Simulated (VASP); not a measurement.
Runs of VASP 6.6.1 on KCo2As2. Symmetry: I4/mmm, No. 139, tetragonal system. The conventional cell has a = 3.740 Å, b = 3.740 Å, c = 13.640 Å, α = 90.00°, β = 90.00°, γ = 90.00°. K (site symmetry 4/mmm) has 8 As at 3.37 Å and 4 K at 3.74 Å as nearest neighbours. Co (site symmetry -4m2) has 4 As at 2.29 Å as nearest neighbours. Around As (site symmetry 4mm) lie 4 Co at 2.29 Å. The cell is a database's computed one.

| task | level | potentials or basis | spin | cell | k mesh | cutoff (eV) | k mesh for the DOS | occupations for the DOS | pressure (GPa) | largest force (eV/Å) |
| --- | --- | --- | --- | --- | --- | --- | --- | --- | --- | --- |
| relaxation of cell and atoms | PBEsol | VASP PAW PBE potentials, release 64 (K_sv, Co, As) | off | relaxed | 14 × 14 × 14 | 600 | - | - | 0.0 | 0.01 |
| band structure | r2SCAN | VASP PAW PBE potentials, release 64 (K_sv, Co, As) | off | I4/mmm, 18.65 Å³/atom | 14 × 14 × 14 | 520 | - | - | 1.2 | 0.09 |
| band structure | PBE | VASP PAW PBE potentials, release 64 (K_sv, Co, As) | SOC, no magnetisation | I4/mmm, 18.65 Å³/atom | 8 × 8 × 8 | 520 | - | - | 4.3 | (b) |
| band structure | LDA | VASP PAW LDA potentials, release 64 (K_sv, Co, As) | off | I4/mmm, 18.65 Å³/atom | 14 × 14 × 14 | 520 | - | - | (a) | 0.32 |

Alike in all rows: smearing methfessel-paxton 0.1 eV.

Question: Estimate the missing entries.

Answer: (a) -3.1; (b) 0.41.

Caveats: the PAW data sets were made with another functional, which shifts forces and pressure a little (some runs).

Wall-clock times with 5 atoms in the input: LDA band structure, 13 min; PBE band structure with spin-orbit coupling, 50 min; PBEsol cell relaxation, 56 min; r2SCAN band structure, 59 min. They ran on 2 MPI ranks of Intel Xeon 6975P-C (Granite Rapids). Launch command of the longest: `mpirun -np 2 vasp_std > vasp.out`. Each time covers all that its run computed. The hosts were shared with other jobs.
